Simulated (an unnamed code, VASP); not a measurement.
# BN: VASP beside the unnamed code, part 2 of 2

Wanted: the spread between two codes on one cell, functional and k mesh. The cell is taken from a series of runs on this material, whose earlier steps may have relaxed, scaled, displaced or heated it; both programs get it as it stands.

VASP 6.6.1 and the unnamed code.

So far: Starting point; VASP: zone-centre phonons, PBE.

**2. VASP: zone-centre phonons, PBE (continued)**

Level of this step: PBE; plane waves and PAW (B, N) (VASP).

Numbers of over 12 decimals in the logs are rounded to 6 here.

From OUTCAR (step 2):

```text
ion  position               nearest neighbor table
   1  0.333  0.667  0.250-   4 1.45   4 1.45   4 1.45
   2  0.667  0.333  0.750-   3 1.45   3 1.45   3 1.45
   3  0.333  0.667  0.750-   2 1.45   2 1.45   2 1.45
   4  0.667  0.333  0.250-   1 1.45   1 1.45   1 1.45

  LATTYP: Found a hexagonal cell.
 ALAT       =     2.5121537751
 C/A-ratio  =     3.3814300095

 Subroutine GETGRP returns: Found 24 space group operations
 (whereof 12 operations were pure point group operations)

The static configuration has the point symmetry D_3d.
 The point group associated with its full space group is D_6h.

 Found     57 irreducible k-points:

   k-points           NKPTS =     57   k-points in BZ     NKDIM =     57   number of bands    NBANDS=     14

   dimension x,y,z NGX =    20 NGY =   20 NGZ =   70
   dimension x,y,z NGXF=    40 NGYF=   40 NGZF=  140

   ENCUT  =  600.0 eV  44.10 Ry    6.64 a.u.   5.02  5.02 16.97*2*pi/ulx,y,z

   NELECT =      16.0000    total number of electrons

 k-points in reciprocal lattice and weights: Automatic mesh
   0.00000000  0.00000000  0.00000000       0.002
   0.08333333  0.00000000  0.00000000       0.010
   0.16666667  0.00000000  0.00000000       0.010
   0.25000000 -0.00000000  0.00000000       0.010
   0.33333333  0.00000000  0.00000000       0.010
   0.41666667 -0.00000000  0.00000000       0.010
   0.50000000 -0.00000000  0.00000000       0.005
   0.08333333  0.08333333  0.00000000       0.010
   0.16666667  0.08333333  0.00000000       0.021
[...]
0.33333333  0.25000000  0.50000000       0.021
   0.33333333  0.33333333  0.50000000       0.003

 average (electrostatic) potential at core
       1 -30.8155       2 -30.8155       3 -66.7215       4 -66.7215

 POSITION                                       TOTAL-FORCE (eV/Angst)
 -----------------------------------------------------------------------------------
     -0.00000      1.45039      2.12367         0.000000      0.000000      0.000000
      1.25608      0.72520      6.37100        -0.000000     -0.000000      0.000000
     -0.00000      1.45039      6.37100        -0.000000     -0.000000      0.000000
      1.25608      0.72520      2.12367        -0.000000      0.000000      0.000000
 -----------------------------------------------------------------------------------
    total drift:                               -0.000000      0.000000      0.000000

 MACROSCOPIC STATIC DIELECTRIC TENSOR (including local field effects in DFT)
 ------------------------------------------------------
           3.972540     0.000000     0.000000
           0.000000     3.972540     0.000000
           0.000000    -0.000000     1.966405
 ------------------------------------------------------

 PIEZOELECTRIC TENSOR (including local field effects)  for field in x, y, z        (C/m^2)
          XX          YY          ZZ          XY          YZ          ZX
  --------------------------------------------------------------------------------
  x     0.00000     0.00000     0.00000     0.00000     0.00000     0.00000
  y     0.00000     0.00000     0.00000     0.00000     0.00000     0.00000
  z     0.00000     0.00000     0.00000     0.00000     0.00000     0.00000

 BORN EFFECTIVE CHARGES (including local field effects) (in |e|, cummulative output)
 ---------------------------------------------------------------------------------
 ion    1
    1     2.71207     0.00000     0.00000
    2     0.00000     2.71207     0.00000
    3     0.00000    -0.00000     0.47821
 ion    2
    1     2.71207     0.00000     0.00000
    2     0.00000     2.71207     0.00000
    3     0.00000     0.00000     0.47821
 ion    3
    1    -2.71207    -0.00000     0.00000
    2    -0.00000    -2.71207     0.00000
    3     0.00000     0.00000    -0.47821
 ion    4
    1    -2.71207    -0.00000     0.00000
    2    -0.00000    -2.71207     0.00000
    3    -0.00000     0.00000    -0.47821

 Eigenvectors and eigenvalues of the dynamical matrix
 ----------------------------------------------------

   1 f  =   40.203111 THz   252.603597 2PiTHz 1341.031437 cm-1   166.266633 meV
             X         Y         Z           dx          dy          dz
     -0.000000  1.450393  2.123668    -0.490308   -0.204307   -0.000000
      1.256077  0.725196  6.371004     0.490308    0.204307   -0.000000
     -0.000000  1.450393  6.371004    -0.430844   -0.179529    0.000000
      1.256077  0.725196  2.123668     0.430844    0.179529    0.000000

   2 f  =   40.203111 THz   252.603597 2PiTHz 1341.031437 cm-1   166.266633 meV
             X         Y         Z           dx          dy          dz
     -0.000000  1.450393  2.123668    -0.204307    0.490308    0.000000
      1.256077  0.725196  6.371004     0.204307   -0.490308   -0.000000
     -0.000000  1.450393  6.371004    -0.179529    0.430844   -0.000000
      1.256077  0.725196  2.123668     0.179529   -0.430844   -0.000000

   3 f  =   40.187270 THz   252.504063 2PiTHz 1340.503029 cm-1   166.201119 meV
             X         Y         Z           dx          dy          dz
     -0.000000  1.450393  2.123668     0.490302    0.204305    0.000000
      1.256077  0.725196  6.371004     0.490302    0.204305    0.000000
     -0.000000  1.450393  6.371004    -0.430850   -0.179532    0.000000
      1.256077  0.725196  2.123668    -0.430850   -0.179532    0.000000

   4 f  =   40.187270 THz   252.504063 2PiTHz 1340.503028 cm-1   166.201119 meV
             X         Y         Z           dx          dy          dz
     -0.000000  1.450393  2.123668     0.204305   -0.490302   -0.000000
      1.256077  0.725196  6.371004     0.204305   -0.490302    0.000000
     -0.000000  1.450393  6.371004    -0.179532    0.430850   -0.000000
      1.256077  0.725196  2.123668    -0.179532    0.430850   -0.000000

   5 f  =   24.033886 THz   151.009362 2PiTHz  801.684159 cm-1    99.396123 meV
             X         Y         Z           dx          dy          dz
     -0.000000  1.450393  2.123668     0.000000   -0.000000    0.531135
      1.256077  0.725196  6.371004     0.000000   -0.000000   -0.531135
     -0.000000  1.450393  6.371004    -0.000000    0.000000    0.466792
      1.256077  0.725196  2.123668     0.000000   -0.000000   -0.466792

   6 f  =   23.283577 THz   146.295032 2PiTHz  776.656544 cm-1    96.293096 meV
             X         Y         Z           dx          dy          dz
     -0.000000  1.450393  2.123668     0.000000    0.000000   -0.531222
      1.256077  0.725196  6.371004     0.000000    0.000000   -0.531222
     -0.000000  1.450393  6.371004    -0.000000   -0.000000    0.466694
      1.256077  0.725196  2.123668     0.000000    0.000000    0.466694

   7 f  =    0.639608 THz     4.018776 2PiTHz   21.335027 cm-1     2.645205 meV
             X         Y         Z           dx          dy          dz
     -0.000000  1.450393  2.123668     0.000000    0.000000   -0.466792
      1.256077  0.725196  6.371004     0.000000    0.000000    0.466792
     -0.000000  1.450393  6.371004     0.000000    0.000000    0.531135
      1.256077  0.725196  2.123668     0.000000    0.000000   -0.531135

   8 f/i=    0.000386 THz     0.002428 2PiTHz    0.012888 cm-1     0.001598 meV
             X         Y         Z           dx          dy          dz
     -0.000000  1.450393  2.123668    -0.276894   -0.375757    0.000000
      1.256077  0.725196  6.371004    -0.276894   -0.375757    0.000000
     -0.000000  1.450393  6.371004    -0.315102   -0.427607    0.000000
      1.256077  0.725196  2.123668    -0.315102   -0.427607    0.000000

   9 f/i=    0.000386 THz     0.002428 2PiTHz    0.012888 cm-1     0.001598 meV
             X         Y         Z           dx          dy          dz
     -0.000000  1.450393  2.123668    -0.375757    0.276894   -0.000000
      1.256077  0.725196  6.371004    -0.375757    0.276894   -0.000000
     -0.000000  1.450393  6.371004    -0.427607    0.315102   -0.000000
      1.256077  0.725196  2.123668    -0.427607    0.315102   -0.000000

  10 f/i=    0.002604 THz     0.016360 2PiTHz    0.086850 cm-1     0.010768 meV
             X         Y         Z           dx          dy          dz
     -0.000000  1.450393  2.123668     0.000000   -0.000000   -0.466694
      1.256077  0.725196  6.371004     0.000000   -0.000000   -0.466694
     -0.000000  1.450393  6.371004     0.000000   -0.000000   -0.531222
      1.256077  0.725196  2.123668     0.000000   -0.000000   -0.531222

  11 f/i=    0.127242 THz     0.799488 2PiTHz    4.244352 cm-1     0.526232 meV
             X         Y         Z           dx          dy          dz
     -0.000000  1.450393  2.123668    -0.134528    0.446944    0.000000
      1.256077  0.725196  6.371004     0.134528   -0.446944    0.000000
     -0.000000  1.450393  6.371004     0.153095   -0.508631    0.000000
      1.256077  0.725196  2.123668    -0.153095    0.508631    0.000000

  12 f/i=    0.127242 THz     0.799488 2PiTHz    4.244352 cm-1     0.526232 meV
             X         Y         Z           dx          dy          dz
     -0.000000  1.450393  2.123668    -0.446944   -0.134528    0.000000
      1.256077  0.725196  6.371004     0.446944    0.134528    0.000000
     -0.000000  1.450393  6.371004     0.508631    0.153095    0.000000
      1.256077  0.725196  2.123668    -0.508631   -0.153095    0.000000

 MACROSCOPIC STATIC DIELECTRIC TENSOR IONIC CONTRIBUTION
 ------------------------------------------------------
           1.422294     0.000000     0.000000
           0.000000     1.422294     0.000000
           0.000000     0.000000     0.131741
 ------------------------------------------------------

 ELASTIC MODULI CONTR FROM IONIC RELAXATION (kBar)
 Direction    XX          YY          ZZ          XY          YZ          ZX
 --------------------------------------------------------------------------------
 XX        -227.0187    227.0187      0.0000     -0.0000     -0.0000      0.0000
 YY         227.0187   -227.0187     -0.0000     -0.0000      0.0000     -0.0000
 ZZ           0.0000     -0.0000     -0.0000     -0.0000      0.0000     -0.0000
 XY          -0.0000     -0.0000     -0.0000   -227.0187     -0.0000      0.0000
 YZ          -0.0000      0.0000      0.0000     -0.0000     -0.0000      0.0000
 ZX           0.0000     -0.0000     -0.0000      0.0000      0.0000     -0.0000
 --------------------------------------------------------------------------------

 PIEZOELECTRIC TENSOR IONIC CONTR  for field in x, y, z        (C/m^2)
          XX          YY          ZZ          XY          YZ          ZX
  --------------------------------------------------------------------------------
  x    -0.00000     0.00000    -0.00000    -0.00000     0.00000    -0.00000
  y    -0.00000     0.00000    -0.00000    -0.00000     0.00000    -0.00000
  z    -0.00000     0.00000     0.00000    -0.00000     0.00000     0.00000
```

**3. The unnamed code: zone-centre phonons, PBE**

The unnamed code runs on its default PAW (the set named soft_2) files.

The same cell, functional and mesh now go to the unnamed code, which takes its cutoff from its data sets.

Input file input.yaml:

```yaml
crystal:
  lattice:
    - [2.5121537751, 0.0, 0.0]
    - [-1.2560768875, 2.1755889874, 0.0]
    - [0.0, 0.0, 8.4946721636]
  atoms:
    - { symbol: B, position: [0.3333333333, 0.6666666667, 0.25] }
    - { symbol: B, position: [0.6666666667, 0.3333333333, 0.75] }
    - { symbol: "N", position: [0.3333333333, 0.6666666667, 0.75] }
    - { symbol: "N", position: [0.6666666667, 0.3333333333, 0.25] }
kpoints:
  mp_grid: { grid: [12, 12, 4] }
hamiltonian:
  xc: pbe
scf:
  occupations: { method: fixed }
output:
  eigenvalues: true
phonons:
  method: dfpt
  dielectric: true
  rigid_motions: translations
```

Run with:

```console
$ dft run input.yaml --threads 2 --pin off --max-ram 5120MiB --backend cpu --events-out ev --progress --plain --runs-dir out
```

The log of the run:

```text
Engine: dft, aarch64-unknown-linux-gnu
Pseudopotentials: kind: paw
Pseudopotential: B, paw, valence charge 3, recommended cutoff 420 eV (normal), B.paw
Pseudopotential: N, paw, valence charge 5, recommended cutoff 420 eV (normal), N.paw
Functional definition: PBE
  parameter kappa = 0.804
  parameter beta = 0.066725
  exchange = pbe_x(kappa = kappa, mu = beta*pi^2/3)
  correlation = pbe_c(beta = beta)
Crystal: 4 atoms, lattice volume = 46.427 Å³
Basis set: ecut = 420 eV, 899 PW (Γ), exchange–correlation on 36×36×120 points (8 copies of the dense FFT grid, shifted against one another)
Bands: 12, of which v1, the nominal top of the filled ones, is band 8 counted from 1 (7 counted from 0)
Symmetry: 24 space group operations
k-points: 164 of 576 (irreducible under 2 space group operations, time reversal used)
Non-local potential: B, projectors of the file, l = 0: 2, l = 1: 2, l = 2: 1
Non-local potential: N, projectors of the file, l = 0: 2, l = 1: 2, l = 2: 1
PAW form: soft (Blöchl's): semilocal exchange-correlation on the pseudo side does not see the compensation charge
PAW one-centre angular grid: B, 110 points (default); XC on 64 Gauss nodes
PAW one-centre angular grid: N, 110 points (default); XC on 64 Gauss nodes
Initial density: superposition of atomic densities (neutral atoms: chi_scale 0, normalization atom), corrected by the library's trained network
Initial wavefunctions: pseudopotential atomic-orbital guess
Functional: x = pbe(κ = 0.804, μ = 0.219515), c = pbe(β = 0.066725)
SCF iter   1: F=—  HF=-1084.859309 eV  |F-HF|=—  |Δ(HF+E_count)|=         —  Δρ=3.91e-3  dr2=2.44e-3  ethr=1.77e-3  ⟨swp⟩=5.3  Hψ=10442  notcnv=0  defer=320
preconditioner: auto → none  [insulator: Δε(μ)=4.324 eV  Ē_g=15.305 eV  n_scr=6 (ndim 8)  ℏωp=21.8 eV  f_vac=0.246  ε∞_Penn≈3.0]
SCF iter   2: F=—  HF=-1084.860651 eV  |F-HF|=—  |Δ(HF+E_count)|=   1.34e-3  Δρ=1.67e-3  dr2=3.90e-4  ethr=1.53e-5  ⟨swp⟩=2.6  Hψ=4825  notcnv=0  defer=328
SCF iter   3: F=—  HF=-1084.861025 eV  |F-HF|=—  |Δ(HF+E_count)|=   3.74e-4  Δρ=7.96e-4  dr2=7.00e-5  ethr=2.44e-6  ⟨swp⟩=2.0  Hψ=3282  notcnv=0  defer=328
SCF iter   4: F=—  HF=-1084.861162 eV  |F-HF|=—  |Δ(HF+E_count)|=   1.37e-4  Δρ=6.59e-5  dr2=9.17e-7  ethr=4.37e-7  ⟨swp⟩=2.1  Hψ=3608  notcnv=0  defer=325
SCF iter   5: F=—  HF=-1084.861164 eV  |F-HF|=—  |Δ(HF+E_count)|=   2.19e-6  Δρ=9.98e-6  dr2=2.65e-8  ethr=5.73e-9  ⟨swp⟩=2.2  Hψ=3249  notcnv=0  defer=158
SCF iter   6: F=—  HF=-1084.861164 eV  |F-HF|=—  |Δ(HF+E_count)|=   5.15e-8  Δρ=1.42e-6  dr2=5.80e-10  ethr=1.66e-10  ⟨swp⟩=2.1  Hψ=3262  notcnv=0  defer=165
SCF iter   7: F=-1084.861164 eV  HF=-1084.861164 eV  |F-HF|=1.48e-11  |Δ(HF+E_count)|=  8.62e-10  Δρ=1.60e-7  dr2=5.41e-12  ethr=1.00e-12  ⟨swp⟩=8.6  Hψ=12060  notcnv=0
SCF 1 converged in 7 iterations: F = -1084.861164 eV  dr2 = 5.41e-12
  greatest PAW one-centre occupation: 0.796 electrons in one spin orbital (limit 2), on the N atom at site 3 (counted from 0), in its partial waves of l = 0
DFPT response loops at Γ: preconditioner auto → none (the input reference at scf.mixing.eps_inf says where Resta's filter doesn't serve); β = 0.50; Broyden in place of MSR1
SCF converged after 7 iterations
Free energy (F): -1084.861164 eV
Harris-Foulkes:  -1084.861164 eV  (|F-HF|=1.48e-11)
Internal energy: -1084.861164 eV  (E = F + TS)
E sigma→0 (E₀):  -1084.861164 eV
Fermi energy:    2.407852 eV
--- Per-component energies (eV) ---
  E_band       = -75.239220
  E_kinetic    = 365.510314
  E_local      = -981.432845  (includes V_loc(G=0)·N_el)
  E_nonlocal   = 115.411579
  E_hartree    = 349.519214
  E_xc         = -184.004889
  E_vxc        = -228.220423  (∫ρ·V_xc dr)
  E_paw        = -413.512200  (= ΣΔE_a)
  E_vpaw       = -45.546509  (= ΣTr[D̂ρ^β])
  E_aug_tail   = 0.000196  (compensation charges beyond the density's cutoff)
  E_ewald      = -336.352533
  E_smearing   = -0.000000  (= −TS)
  E_closure    = -0.000000  (closes the sum)
  Σ components = -1084.861164   (vs F -1084.861164, Δ=0.00e0)
--- Band table (eV; the first three rows and the last of 164) ---
  k-point 0: bands = [... 4 lower, 1.0596, 1.0596, 1.0604, 1.0604, 6.7705, 10.0030, 12.2642, 13.9406]
  k-point 1: bands = [... 4 lower, 1.0593, 1.0593, 1.0601, 1.0601, 7.0987, 9.2044, 12.9673, 13.9425]
  k-point 2: bands = [... 4 lower, 1.0594, 1.0594, 1.0594, 1.0594, 7.9943, 7.9943, 13.8992, 13.8992]
  k-point 163: bands = [... 4 lower, -3.4480, -3.4480, 1.2984, 1.2984, 8.1030, 8.1030, 13.3547, 13.3547]
--- Phonons (Γ-DFPT): 4 representative perturbations + reference, on 164 of 576 k-points (Σ response iterations 12) ---
  k mesh reduced under 2 symmetry operations, with k and −k counted as one. Each operation leaves every solved perturbation unchanged. A smaller set is not considered because the run solves the response to a homogeneous field
  ASR residual: 4.734e-4 → 0.000e0 eV/Å²; symmetrization residual: 1.444e-6 eV/Å²
  ASR residual per site (eV/Å²): 3.74e-4 3.74e-4 4.73e-4 4.73e-4
  Γ frequencies (cm⁻¹): 0.00 0.00 0.00 11.62 11.62 24.36 775.38 800.28 1342.16 1342.16 1342.21 1342.21
  ε∞ (high-frequency dielectric tensor):
        3.966565     0.000000     0.000000
        0.000000     3.966565     0.000000
        0.000000     0.000000     1.966349
  ε⁰ (static dielectric tensor: ions relaxed, cell fixed):
        5.388382     0.000000     0.000000
        0.000000     5.388382     0.000000
        0.000000     0.000000     2.097592
  ε⁰ − ε∞ (ionic part):
        1.421817    -0.000000     0.000000
       -0.000000     1.421817     0.000000
        0.000000     0.000000     0.131243
  softest optical mode at Γ: 11.62 cm⁻¹; the repairs (sum rule, projections) moved no ω² at Γ by more than (3.14 cm⁻¹)²
  Born effective charges Z* (e; rows j = field, columns β = displacement):
    site 0:
         2.71526    0.00000    0.00000
         0.00000    2.71526    0.00000
         0.00000    0.00000    0.47656
    site 1:
         2.71526    0.00000    0.00000
         0.00000    2.71526    0.00000
         0.00000    0.00000    0.47656
    site 2:
        -2.71526   -0.00000    0.00000
        -0.00000   -2.71526    0.00000
         0.00000    0.00000   -0.47656
    site 3:
        -2.71526   -0.00000    0.00000
        -0.00000   -2.71526    0.00000
         0.00000    0.00000   -0.47656
  Z* charge neutrality: 1.322e-4 e pre-enforcement
  k-mesh period / interband length: 30.1 Å / 1.33 Å = 22.70 at k = (0.0000, -0.5000, 0.0000), direct gap 5.397 eV — 14 or more, which is no proof of convergence
  optical modes at Γ without the LO–TO term, one row a degenerate level:
      ω (cm⁻¹)  modes    IR ((D/Å)²/amu)
         11.62      2             0.0000
         24.36      1             0.0000
        775.38      1             1.7176
[...]
optical modes at Γ + LO–TO along q̂ = [1.0000, 0.0000, 0.0000]:
      ω (cm⁻¹)  modes    IR ((D/Å)²/amu)
[...]
optical modes at Γ + LO–TO along q̂ = [0.0000, 1.0000, 0.0000]:
      ω (cm⁻¹)  modes    IR ((D/Å)²/amu)
[...]
1342.21      1            55.7564
       1564.38      1            55.7564
  optical modes at Γ + LO–TO along q̂ = [0.0000, 0.0000, 1.0000]:
      ω (cm⁻¹)  modes    IR ((D/Å)²/amu)
         11.62      2             0.0000
         24.36      1             0.0000
        800.28      1             0.0000
        800.83      1             1.7176
       1342.16      2             0.0000
       1342.21      2           111.5127
```

The job ended after 30 s (2 threads of Arm Neoverse V1, shared host).

**4. Comparison**

Known differences besides the potentials themselves: fixed occupations in the unnamed code, narrow Gaussian smearing in VASP; the cutoff is 420 eV in the unnamed code and 600 eV in VASP. Total energies have different zeros and are not compared.

Both answers:

```
                                                   quantity  unnamed   VASP  difference
                                                      ε∞ xx    3.97    3.97     -0.15 %
                                                      ε∞ yy    3.97    3.97     -0.15 %
                                                      ε∞ zz    1.97    1.97     -0.01 %
               Born charge of B1 (mean of the diagonal) (e)    1.97    1.97        0.00
               Born charge of N3 (mean of the diagonal) (e)   -1.97   -1.97        0.00
optical mode 1 to 2 (imaginary, printed as negative) (cm⁻¹)    11.6    -4.2       +15.9
                                      optical mode 3 (cm⁻¹)    24.4    21.3        +3.0
                                      optical mode 4 (cm⁻¹)   775.4   776.7     -0.16 %
                                      optical mode 5 (cm⁻¹)   800.3   801.7     -0.18 %
                                 optical mode 6 to 7 (cm⁻¹)  1342.2  1340.5     +0.12 %
                                 optical mode 8 to 9 (cm⁻¹)  1342.2  1341.0     +0.09 %
```

Modes are paired by rising frequency, not by their patterns, so a pair may set unlike modes beside each other; they are those without the splitting of longitudinal modes.

**5. Results**

- r.m.s. difference of the optical zone-centre modes, each program's sorted by frequency (zone-centre phonons, PBE): 7.6 cm⁻¹

The r.m.s. difference of the optical zone-centre modes, each program's sorted by frequency is 7.6 cm⁻¹ (zone-centre phonons, PBE). What causes the difference of the zone-centre phonons, PBE pair stays open here. 1 further pair of this series is not shown here. How closely two codes agree says nothing of how well the functional describes the real material.

[Lines on the potential files, build, host, timing and source positions are cut from VASP's logs without a mark.]

[Logs are printed without paths, hosts, clocks, repeated set-up lines and the standing remarks that a program may print on its own settings, such as how far it seeks lower states.]

[Hosts, paths, dates, database ids (printed as entryN), source tags and the programs' standing remarks are cut or masked in the printed files.]

[VASP runs that did not converge can be left out without a line of their own.]
